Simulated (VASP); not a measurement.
The system is BaC2.

```
CELL_PARAMETERS angstrom
-2.20352 2.20352 3.63449
2.20352 -2.20352 3.63449
2.20352 2.20352 -3.63449
ATOMIC_POSITIONS crystal
Ba 0.00000 0.00000 0.00000
C 0.41299 0.41299 0.00000
C 0.58701 0.58701 0.00000
```

The cell comes from a database or a generator and needn't be the stable form of this composition.

| Quantity | Value |
| --- | --- |
| Program | VASP 6.6.1 |
| Task | single point |
| Functional | PBE |
| Potentials or basis | VASP PAW PBE potentials, release 64 (Ba_sv, C) |
| Cutoff | 520 eV |
| k mesh | 9 × 9 × 9 |
| Occupations | fermi-dirac, width 0.05 eV |
| Spin | no spin polarisation |

On this cell: pressure 0.0 GPa; largest force 0.020 eV/Å; band gap on the k mesh 1.66 eV, indirect (least direct gap 2.38 eV).

The same run follows on a disturbed copy (atoms moved at random, drawn with an rms of 0.05 Å):

```
Ba C
1.0
    -2.20352    2.20352    3.63449
     2.20352   -2.20352    3.63449
     2.20352    2.20352   -3.63449
Ba C
1 2
Cartesian
  -0.0518 0.0502 -0.0302
  0.0180 -0.0240 2.9682
  0.0232 -0.0084 4.2277
```

Question: What changes?

Answer: The energy moves by +3.1 meV/atom; pressure 0.4 GPa; largest force 0.405 eV/Å; band gap on the k mesh 1.67 eV, indirect (least direct gap 2.39 eV).

Forces in eV/Å, atoms in the order of the input:
```
Ba   0.125 -0.115 -0.015
C   -0.061  0.062 -0.382
C   -0.064  0.053  0.396
```

Stress tensor (GPa, compression positive):
```
 0.14 -0.17  0.03
-0.17  0.15  0.08
 0.03  0.08  0.96
```

Time and hardware: of two timed runs behind this (PBE single point; inputs of 3 atoms), the shorter needed 48 s of wall time and the longer 3.6 min, on one MPI rank of Intel Xeon Platinum 8488C (Sapphire Rapids). Launch command: `mpirun -np 1 vasp_std > vasp.out`. The hosts were shared with other jobs, which can slow a run.
